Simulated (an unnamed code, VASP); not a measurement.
# K2Se: VASP beside the unnamed code, part 2 of 2

One calculation is typed for both programs; each brings its own data sets and cutoff. How far apart do they land? The cell is taken from a series of VASP runs on this material, whose earlier steps may have relaxed, scaled or displaced it; both programs get it as it stands.

VASP 6.6.1 and the unnamed code.

So far: Starting point; VASP: zone-centre phonons, LDA.

## 2. VASP: zone-centre phonons, LDA (continued)

Level of this step: LDA; plane waves and PAW (Se, K_sv) (VASP).

Numbers of over 12 decimals in the logs are rounded to 6 here.

From OUTCAR (step 2):

```text
ion  position               nearest neighbor table
   1  0.000  0.000  0.000-   2 3.20   2 3.20   2 3.20   2 3.20   3 3.20   3 3.20   3 3.20   3 3.20

  LATTYP: Found a face centered cubic cell.
 ALAT       =     7.3885515784

 Subroutine GETGRP returns: Found 48 space group operations
 (whereof 48 operations were pure point group operations)

The static configuration has the point symmetry O_h .

 Found     47 irreducible k-points:

   k-points           NKPTS =     47   k-points in BZ     NKDIM =     47   number of bands    NBANDS=     18

   dimension x,y,z NGX =    40 NGY =   40 NGZ =   40
   dimension x,y,z NGXF=    80 NGYF=   80 NGZF=   80

   ENCUT  =  500.0 eV  36.75 Ry    6.06 a.u.   9.53  9.53  9.53*2*pi/ulx,y,z

   NELECT =      24.0000    total number of electrons

 k-points in reciprocal lattice and weights: Automatic mesh
   0.00000000  0.00000000  0.00000000       0.001
   0.10000000  0.00000000  0.00000000       0.008
   0.20000000  0.00000000  0.00000000       0.008
   0.30000000  0.00000000  0.00000000       0.008
   0.40000000  0.00000000  0.00000000       0.008
   0.50000000  0.00000000  0.00000000       0.004
   0.10000000  0.10000000  0.00000000       0.006
   0.20000000  0.10000000  0.00000000       0.024
   0.30000000  0.10000000  0.00000000       0.024
[...]
-0.30000000  0.40000000  0.20000000       0.024
  -0.30000000  0.50000000  0.20000000       0.012

 average (electrostatic) potential at core
       1 -62.1256       2 -36.1168       3 -36.1168

  Total        0.4239727      0.4239727      0.4239727      0.0000000      0.0000000     -0.0000000
  in kB        6.7364418      6.7364418      6.7364418      0.0000000      0.0000000     -0.0000000
  external PRESSURE =       6.7364418 kB  Pullay stress =       0.0000000 kB

  energy-cutoff  :      500.00
  volume of cell :      100.84
      direct lattice vectors                 reciprocal lattice vectors
     0.000000000  3.694275789  3.694275789    -0.135344524  0.135344524  0.135344524
     3.694275789  0.000000000  3.694275789     0.135344524 -0.135344524  0.135344524
     3.694275789  3.694275789  0.000000000     0.135344524  0.135344524 -0.135344524

 POSITION                                       TOTAL-FORCE (eV/Angst)
 -----------------------------------------------------------------------------------
      0.00000      0.00000      0.00000         0.000000     -0.000000      0.000000
      5.54141      5.54141      5.54141        -0.000000     -0.000000     -0.000000
      1.84714      1.84714      1.84714         0.000000      0.000000      0.000000
 -----------------------------------------------------------------------------------
    total drift:                               -0.000000     -0.000000      0.000000

 MACROSCOPIC STATIC DIELECTRIC TENSOR (including local field effects in DFT)
 ------------------------------------------------------
           3.438101    -0.000000     0.000000
           0.000000     3.438101    -0.000000
           0.000000    -0.000000     3.438101
 ------------------------------------------------------

 PIEZOELECTRIC TENSOR (including local field effects)  for field in x, y, z        (C/m^2)
          XX          YY          ZZ          XY          YZ          ZX
  --------------------------------------------------------------------------------
  x     0.00000     0.00000     0.00000     0.00000     0.00000     0.00000
  y     0.00000     0.00000     0.00000     0.00000     0.00000     0.00000
  z     0.00000     0.00000     0.00000     0.00000     0.00000     0.00000

 BORN EFFECTIVE CHARGES (including local field effects) (in |e|, cummulative output)
 ---------------------------------------------------------------------------------
 ion    1
    1    -1.84817     0.00000     0.00000
    2     0.00000    -1.84817     0.00000
    3     0.00000     0.00000    -1.84817
 ion    2
    1     0.92408     0.00000     0.00000
    2     0.00000     0.92408     0.00000
    3     0.00000     0.00000     0.92408
 ion    3
    1     0.92408     0.00000     0.00000
    2     0.00000     0.92408     0.00000
    3     0.00000     0.00000     0.92408

 Eigenvectors and eigenvalues of the dynamical matrix
 ----------------------------------------------------

   1 f  =    4.237323 THz    26.623886 2PiTHz  141.341885 cm-1    17.524152 meV
             X         Y         Z           dx          dy          dz
      0.000000  0.000000  0.000000    -0.000308    0.705503   -0.006533
      5.541414  5.541414  5.541414     0.000219   -0.501089    0.004640
      1.847138  1.847138  1.847138     0.000219   -0.501089    0.004640

   2 f  =    4.237323 THz    26.623886 2PiTHz  141.341885 cm-1    17.524152 meV
             X         Y         Z           dx          dy          dz
      0.000000  0.000000  0.000000    -0.041828    0.006503    0.704262
      5.541414  5.541414  5.541414     0.029709   -0.004619   -0.500207
      1.847138  1.847138  1.847138     0.029709   -0.004619   -0.500207

   3 f  =    4.237323 THz    26.623886 2PiTHz  141.341885 cm-1    17.524152 meV
             X         Y         Z           dx          dy          dz
      0.000000  0.000000  0.000000     0.704292    0.000695    0.041823
      5.541414  5.541414  5.541414    -0.500229   -0.000493   -0.029705
      1.847138  1.847138  1.847138    -0.500229   -0.000493   -0.029705

   4 f  =    3.962873 THz    24.899468 2PiTHz  132.187226 cm-1    16.389120 meV
             X         Y         Z           dx          dy          dz
      0.000000  0.000000  0.000000    -0.000000   -0.000000    0.000000
      5.541414  5.541414  5.541414     0.594442    0.381684    0.030924
      1.847138  1.847138  1.847138    -0.594442   -0.381684   -0.030924

   5 f  =    3.962873 THz    24.899468 2PiTHz  132.187226 cm-1    16.389120 meV
             X         Y         Z           dx          dy          dz
      0.000000  0.000000  0.000000    -0.000000   -0.000000   -0.000000
      5.541414  5.541414  5.541414    -0.038046    0.002047    0.706080
      1.847138  1.847138  1.847138     0.038046   -0.002047   -0.706080

   6 f  =    3.962873 THz    24.899468 2PiTHz  132.187226 cm-1    16.389120 meV
             X         Y         Z           dx          dy          dz
      0.000000  0.000000  0.000000    -0.000000    0.000000    0.000000
      5.541414  5.541414  5.541414     0.381040   -0.595242    0.022258
      1.847138  1.847138  1.847138    -0.381040    0.595242   -0.022258

   7 f/i=    0.000880 THz     0.005532 2PiTHz    0.029368 cm-1     0.003641 meV
             X         Y         Z           dx          dy          dz
      0.000000  0.000000  0.000000     0.180286    0.112062   -0.676138
      5.541414  5.541414  5.541414     0.126916    0.078888   -0.475981
      1.847138  1.847138  1.847138     0.126916    0.078888   -0.475981

   8 f/i=    0.000880 THz     0.005532 2PiTHz    0.029368 cm-1     0.003641 meV
             X         Y         Z           dx          dy          dz
      0.000000  0.000000  0.000000     0.578650    0.349761    0.212261
      5.541414  5.541414  5.541414     0.407352    0.246221    0.149425
      1.847138  1.847138  1.847138     0.407352    0.246221    0.149425

   9 f/i=    0.000880 THz     0.005532 2PiTHz    0.029368 cm-1     0.003641 meV
             X         Y         Z           dx          dy          dz
      0.000000  0.000000  0.000000    -0.367266    0.606080    0.002523
      5.541414  5.541414  5.541414    -0.258544    0.426662    0.001776
      1.847138  1.847138  1.847138    -0.258544    0.426662    0.001776

 MACROSCOPIC STATIC DIELECTRIC TENSOR IONIC CONTRIBUTION
 ------------------------------------------------------
           2.123374    -0.000000     0.000000
          -0.000000     2.123374     0.000000
           0.000000     0.000000     2.123374
 ------------------------------------------------------

 ELASTIC MODULI CONTR FROM IONIC RELAXATION (kBar)
 Direction    XX          YY          ZZ          XY          YZ          ZX
 --------------------------------------------------------------------------------
 XX          -0.0000      0.0000      0.0000      0.0000     -0.0000      0.0000
 YY           0.0000     -0.0000     -0.0000      0.0000      0.0000      0.0000
 ZZ           0.0000     -0.0000     -0.0000     -0.0000      0.0000      0.0000
 XY           0.0000      0.0000     -0.0000    -62.9225      0.0000      0.0000
 YZ          -0.0000      0.0000      0.0000      0.0000    -62.9225     -0.0000
 ZX           0.0000      0.0000      0.0000      0.0000     -0.0000    -62.9225
 --------------------------------------------------------------------------------

 PIEZOELECTRIC TENSOR IONIC CONTR  for field in x, y, z        (C/m^2)
          XX          YY          ZZ          XY          YZ          ZX
  --------------------------------------------------------------------------------
  x    -0.00000     0.00000     0.00000     0.00000    -0.00000     0.00000
  y    -0.00000    -0.00000    -0.00000     0.00000     0.00000     0.00000
  z    -0.00000    -0.00000     0.00000     0.00000    -0.00000     0.00000
```

The gap is read on the k-mesh alone, so it is an upper bound where the band edges lie off the mesh. Energies printed during the response cycles are not total energies of the cell.

## 3. The unnamed code: zone-centre phonons, LDA

The unnamed code runs on its default PAW (the set named soft_2) files.

The same cell, functional (in two slightly different forms) and mesh now go to the unnamed code, which takes its cutoff from its data sets.

input.yaml

```yaml
crystal:
  lattice:
    - [0.0, 3.6942757892, 3.6942757892]
    - [3.6942757892, 0.0, 3.6942757892]
    - [3.6942757892, 3.6942757892, 0.0]
  atoms:
    - { symbol: Se, position: [0.0, 0.0, 0.0] }
    - { symbol: K, position: [0.75, 0.75, 0.75] }
    - { symbol: K, position: [0.25, 0.25, 0.25] }
hamiltonian:
  xc: lda
  pseudopotentials: { kind: paw }
kpoints:
  mp_grid: { grid: [10, 10, 10] }
scf:
  occupations: { method: fixed }
phonons:
  method: dfpt
  qpoints: [[0, 0, 0]]
  dielectric: true
  rigid_motions: translations
```

Command:

```sh
dft run input.yaml --threads 4 --pin off --max-ram 9216MiB --backend cpu --events-out ev --progress --plain --runs-dir out
```

Output:

```text
Engine: dft, x86_64-unknown-linux-gnu
Pseudopotentials: kind: paw
Pseudopotential: Se, paw, valence charge 16, recommended cutoff 420 eV (normal), Se.paw
Pseudopotential: K, paw, valence charge 9, recommended cutoff 420 eV (normal), K.paw
Functional definition: SPW92
  exchange = slater_x
  correlation = pw_c
Crystal: 3 atoms, lattice volume = 100.837 Å³
Basis set: ecut = 420 eV, 1989 PW (Γ), exchange–correlation on 72×72×72 points (8 copies of the dense FFT grid, shifted against one another)
Bands: 21, of which v1, the nominal top of the filled ones, is band 17 counted from 1 (16 counted from 0)
Symmetry: 48 space group operations
k-points: 171 of 1000 (irreducible under 4 space group operations, time reversal used)
Non-local potential: Se, projectors of the file, l = 0: 2, l = 1: 2, l = 2: 3, l = 3: 1
Non-local potential: K, projectors of the file, l = 0: 3, l = 1: 2, l = 2: 2
PAW form: soft (Blöchl's): semilocal exchange-correlation on the pseudo side does not see the compensation charge
PAW frozen core: Se, regenerated for the run's functional, and the local potential with it (the file was generated under x = pbe(κ = 0.804, μ = 0.219515), c = pbe(β = 0.066725))
PAW frozen core: K, regenerated for the run's functional, and the local potential with it (the file was generated under x = pbe(κ = 0.804, μ = 0.219515), c = pbe(β = 0.066725))
PAW one-centre angular grid: Se, 590 points (default); XC on 64 Gauss nodes
PAW one-centre angular grid: K, 110 points (default); XC on 64 Gauss nodes
Initial density: superposition of atomic densities (neutral atoms: chi_scale 0, normalization atom), corrected by the library's trained network
Initial wavefunctions: pseudopotential atomic-orbital guess
Functional: x = slater, c = lda
SCF iter   1: F=—  HF=-8379.180267 eV  |F-HF|=—  |Δ(HF+E_count)|=         —  Δρ=4.98e-3  dr2=1.33e-2  ethr=1.77e-3  ⟨swp⟩=4.8  Hψ=14465  notcnv=0  defer=306
preconditioner: auto → none  [insulator: Δε(μ)=2.105 eV  Ē_g=13.735 eV  n_scr=14 (ndim 8)  ℏωp=16.5 eV  f_vac=0.171  ε∞_Penn≈2.4]
SCF iter   2: F=—  HF=-8379.175742 eV  |F-HF|=—  |Δ(HF+E_count)|=   4.53e-3  Δρ=2.38e-3  dr2=2.25e-3  ethr=3.90e-5  ⟨swp⟩=2.5  Hψ=6817  notcnv=0  defer=335
SCF iter   3: F=—  HF=-8379.175156 eV  |F-HF|=—  |Δ(HF+E_count)|=   5.85e-4  Δρ=3.85e-4  dr2=1.10e-4  ethr=6.62e-6  ⟨swp⟩=2.0  Hψ=3900  notcnv=0  defer=334
SCF iter   4: F=—  HF=-8379.175129 eV  |F-HF|=—  |Δ(HF+E_count)|=   2.74e-5  Δρ=8.83e-5  dr2=1.97e-5  ethr=3.23e-7  ⟨swp⟩=2.4  Hψ=6520  notcnv=0  defer=323
SCF iter   5: F=—  HF=-8379.175123 eV  |F-HF|=—  |Δ(HF+E_count)|=   6.34e-6  Δρ=2.31e-5  dr2=2.42e-7  ethr=5.81e-8  ⟨swp⟩=2.1  Hψ=6199  notcnv=0  defer=61
SCF iter   6: F=—  HF=-8379.175122 eV  |F-HF|=—  |Δ(HF+E_count)|=   3.55e-7  Δρ=6.55e-6  dr2=3.76e-8  ethr=7.11e-10  ⟨swp⟩=2.0  Hψ=5988  notcnv=0  defer=8
SCF iter   7: F=—  HF=-8379.175122 eV  |F-HF|=—  |Δ(HF+E_count)|=   1.45e-8  Δρ=1.90e-6  dr2=2.74e-9  ethr=1.10e-10  ⟨swp⟩=2.4  Hψ=6478  notcnv=0  defer=8
SCF iter   8: F=-8379.175122 eV  HF=-8379.175122 eV  |F-HF|=8.00e-11  |Δ(HF+E_count)|=   1.00e-9  Δρ=2.73e-7  dr2=3.55e-11  ethr=1.00e-12  ⟨swp⟩=6.6  Hψ=22190  notcnv=0
SCF 1 converged in 8 iterations: F = -8379.175122 eV  dr2 = 3.55e-11
  greatest PAW one-centre occupation: 1.000 electrons in one spin orbital (limit 2), on the Se atom at site 0 (counted from 0), in its partial waves of l = 2
NSCF: frozen V_eff on 2 k-points
DFPT response loops at Γ: preconditioner auto → none (the input reference at scf.mixing.eps_inf says where Resta's filter doesn't serve); β = 0.50; Broyden in place of MSR1
── the response to a field inside a basis, on 10×10×10 k-points: an SCF that follows is theirs, and a resumed run solves both again ──
Bands: 18, of which v1, the nominal top of the filled ones, is band 17 counted from 1 (16 counted from 0)
k-points: 110 of 1000 (irreducible under 12 space group operations)
Initial density: handed on by an earlier stage of this run
Initial wavefunctions: pseudopotential atomic-orbital guess (no wavefunctions were taken with the density)
Eigensolver: Dense (110 Hₖ)
SCF iter   1: F=—  HF=-8379.170682 eV  |F-HF|=—  |Δ(HF+E_count)|=         —  Δρ=5.16e-5  dr2=7.30e-7  ethr=1.00e-1
preconditioner: auto → none  [insulator: Δε(μ)=2.197 eV  Ē_g=12.270 eV  n_scr=14 (ndim 8)  ℏωp=16.5 eV  f_vac=0.161  ε∞_Penn≈2.8]
SCF iter   2: F=—  HF=-8379.170681 eV  |F-HF|=—  |Δ(HF+E_count)|=   7.65e-7  Δρ=2.72e-5  dr2=2.97e-7  ethr=2.15e-9
SCF iter   3: F=-8379.170681 eV  HF=-8379.170681 eV  |F-HF|=6.75e-8  |Δ(HF+E_count)|=   4.02e-8  Δρ=1.09e-5  dr2=9.25e-8  ethr=8.73e-10
SCF 1 converged in 3 iterations: F = -8379.170681 eV  dr2 = 9.25e-8
DFPT response loops at Γ: mixed as the last ones told, above
SCF converged after 8 iterations
Free energy (F): -8379.175122 eV
Harris-Foulkes:  -8379.175122 eV  (|F-HF|=8.00e-11)
Internal energy: -8379.175122 eV  (E = F + TS)
E sigma→0 (E₀):  -8379.175122 eV
Fermi energy:    3.323314 eV
--- Per-component energies (eV) ---
  E_band       = -624.622478
  E_kinetic    = 629.425793
  E_local      = -4138.949670  (includes V_loc(G=0)·N_el)
  E_nonlocal   = -558.562614
  E_hartree    = 1859.052675
  E_xc         = -371.034974
  E_vxc        = -427.520441  (∫ρ·V_xc dr)
  E_paw        = -3312.175367  (= ΣΔE_a)
  E_vpaw       = 152.879474  (= ΣTr[D̂ρ^β])
  E_aug_tail   = -0.000623  (compensation charges beyond the density's cutoff)
  E_ewald      = -2489.662704
  E_core_change = 2.732362  (= ΣΔE_core)
  E_smearing   = -0.000000  (= −TS)
  E_closure    = -0.000000  (closes the sum)
  Σ components = -8379.175122   (vs F -8379.175122, Δ=0.00e0)
--- Band table (eV; the first three rows and the last of 171) ---
  k-point 0: bands = [... 13 lower, -6.8767, 3.0662, 3.0662, 3.0662, 5.4509, 8.4703, 8.4703, 10.8472]
  k-point 1: bands = [... 13 lower, -6.8456, 2.9648, 3.0821, 3.0821, 5.7052, 8.4836, 8.4836, 10.5279]
  k-point 2: bands = [... 13 lower, -6.7683, 2.7759, 3.1238, 3.1238, 6.3056, 8.5348, 8.5348, 9.9563]
  k-point 170: bands = [... 13 lower, -6.5351, 2.8004, 2.8647, 3.2960, 6.8059, 8.8682, 8.9614, 9.5949]
--- Phonons (Γ-DFPT): 2 representative perturbations + reference, on 171 of 1000 k-points (Σ response iterations 6) ---
  k mesh reduced under 4 symmetry operations, with k and −k counted as one. Each operation leaves every solved perturbation unchanged. A smaller set is not considered because the run solves the response to a homogeneous field
  ASR residual: 1.878e-5 → 0.000e0 eV/Å²; symmetrization residual: 1.341e-5 eV/Å²
  ASR residual per site (eV/Å²): 1.88e-5 1.11e-5 1.11e-5
  Γ frequencies (cm⁻¹): 0.00 0.00 0.00 131.78 131.78 131.78 140.12 140.12 140.12
  ε∞ (high-frequency dielectric tensor):
        3.437907    -0.000000    -0.000000
       -0.000000     3.437907     0.000000
       -0.000000     0.000000     3.437907
  ε⁰ (static dielectric tensor: ions relaxed, cell fixed):
        5.597425     0.000000    -0.000000
        0.000000     5.597425     0.000000
       -0.000000     0.000000     5.597425
  ε⁰ − ε∞ (ionic part):
        2.159517     0.000000    -0.000000
        0.000000     2.159517     0.000000
       -0.000000     0.000000     2.159517
  softest optical mode at Γ: 131.78 cm⁻¹; the repairs (sum rule, projections) moved no ω² at Γ by more than (0.96 cm⁻¹)²
  Born effective charges Z* (e; rows j = field, columns β = displacement):
    site 0:
        -1.84760   -0.00000   -0.00000
         0.00000   -1.84760   -0.00000
        -0.00000   -0.00000   -1.84760
    site 1:
         0.92380    0.00000    0.00000
        -0.00000    0.92380    0.00000
         0.00000    0.00000    0.92380
    site 2:
         0.92380    0.00000    0.00000
        -0.00000    0.92380    0.00000
         0.00000    0.00000    0.92380
  Z* charge neutrality: 9.542e-4 e pre-enforcement
  solved inside a basis spanned on kpoints, on 10×10×10 k-points, its susceptibility summed on 14×14×14: ε∞ is read to err by 7.8e-3, Z* by 1.7e-2 e (field_mesh: kpoints solves on kpoints); Z* is corrected for what the basis lacks
  optical modes at Γ without the LO–TO term, one row a degenerate level:
      ω (cm⁻¹)  modes    IR ((D/Å)²/amu)
        131.78      3             0.0000
        140.12      3             6.0132
  optical modes at Γ + LO–TO along q̂ = [1.0000, 0.0000, 0.0000]:
      ω (cm⁻¹)  modes    IR ((D/Å)²/amu)
        131.78      3             0.0000
        140.12      2             4.0088
        178.79      1             2.0044
  optical modes at Γ + LO–TO along q̂ = [0.0000, 1.0000, 0.0000]:
      ω (cm⁻¹)  modes    IR ((D/Å)²/amu)
        131.78      3             0.0000
        140.12      2             4.0088
        178.79      1             2.0044
  optical modes at Γ + LO–TO along q̂ = [0.0000, 0.0000, 1.0000]:
      ω (cm⁻¹)  modes    IR ((D/Å)²/amu)
        131.78      3             0.0000
        140.12      2             4.0088
        178.79      1             2.0044
--- Phonons (arbitrary-q DFPT): 1 explicit q-point ---
  q = [0, 0, 0] (of the zone-centre solve; hermiticity 8.41e-6, symmetrization 5.24e-7): -0.00 0.00 0.00 131.78 131.78 131.78 140.12 140.12 140.12
  sum rule: each row above includes the acoustic sum rule's correction from the zone centre's row sums; it moved no ω² by more than (0.28 cm⁻¹)²
```

It took 23 s on 4 threads of AMD EPYC 9R45, shared host; peak memory 1.7 GiB; 88 s of CPU time.

## 4. Differences

Known differences besides the potentials themselves: the two LDA forms differ slightly; the data sets hold 34 valence electrons in the unnamed code (default PAW (the set named soft_2) files) and 24 in VASP; the cutoff is 420 eV in the unnamed code and 500 eV in VASP; VASP's log shows a relativistic correction to its local exchange, the unnamed code's none. Total energies have different zeros and are not compared.

The two programs side by side:

| quantity | unnamed code | VASP | difference |
| --- | --- | --- | --- |
| ε∞ xx | 3.44 | 3.44 | -0.01 % |
| ε∞ yy | 3.44 | 3.44 | -0.01 % |
| ε∞ zz | 3.44 | 3.44 | -0.01 % |
| Born charge of Se1 (mean of the diagonal) (e) | -1.85 | -1.85 | 0.00 |
| Born charge of K2 (mean of the diagonal) (e) | 0.92 | 0.92 | 0.00 |
| optical mode 1 to 3 (cm⁻¹) | 131.8 | 132.2 | -0.31 % |
| optical mode 4 to 6 (cm⁻¹) | 140.1 | 141.3 | -0.86 % |

Modes are paired by rising frequency and degeneracy, not by their patterns, so a pair may still set unlike modes beside each other.

## 5. What came out

```json
{"r.m.s. difference of the optical zone-centre modes, each program's sorted by frequency (zone-centre phonons, LDA)": "0.91 cm⁻¹", "difference in optical mode 4 to 6 (zone-centre phonons, LDA)": "-0.9 %"}
```

**Reading.** The r.m.s. difference of the optical zone-centre modes, each program's sorted by frequency is 0.91 cm⁻¹ (zone-centre phonons, LDA). Among the rows given in per cent, the largest difference of the zone-centre phonons, LDA pair is in optical mode 4 to 6, -0.9 %. Such differences can come from data sets, numerical settings and the points named under the comparisons, not from the functional's error against experiment.

[Lines on the potential files, build, host, timing and source positions are cut from VASP's logs without a mark.]

[Logs are printed without paths, hosts, clocks, repeated set-up lines and the standing remarks that a program may print on its own settings, such as how far it seeks lower states.]

[Hosts, paths, dates, database ids (printed as entryN), source tags and the programs' standing remarks are cut or masked in the printed files.]
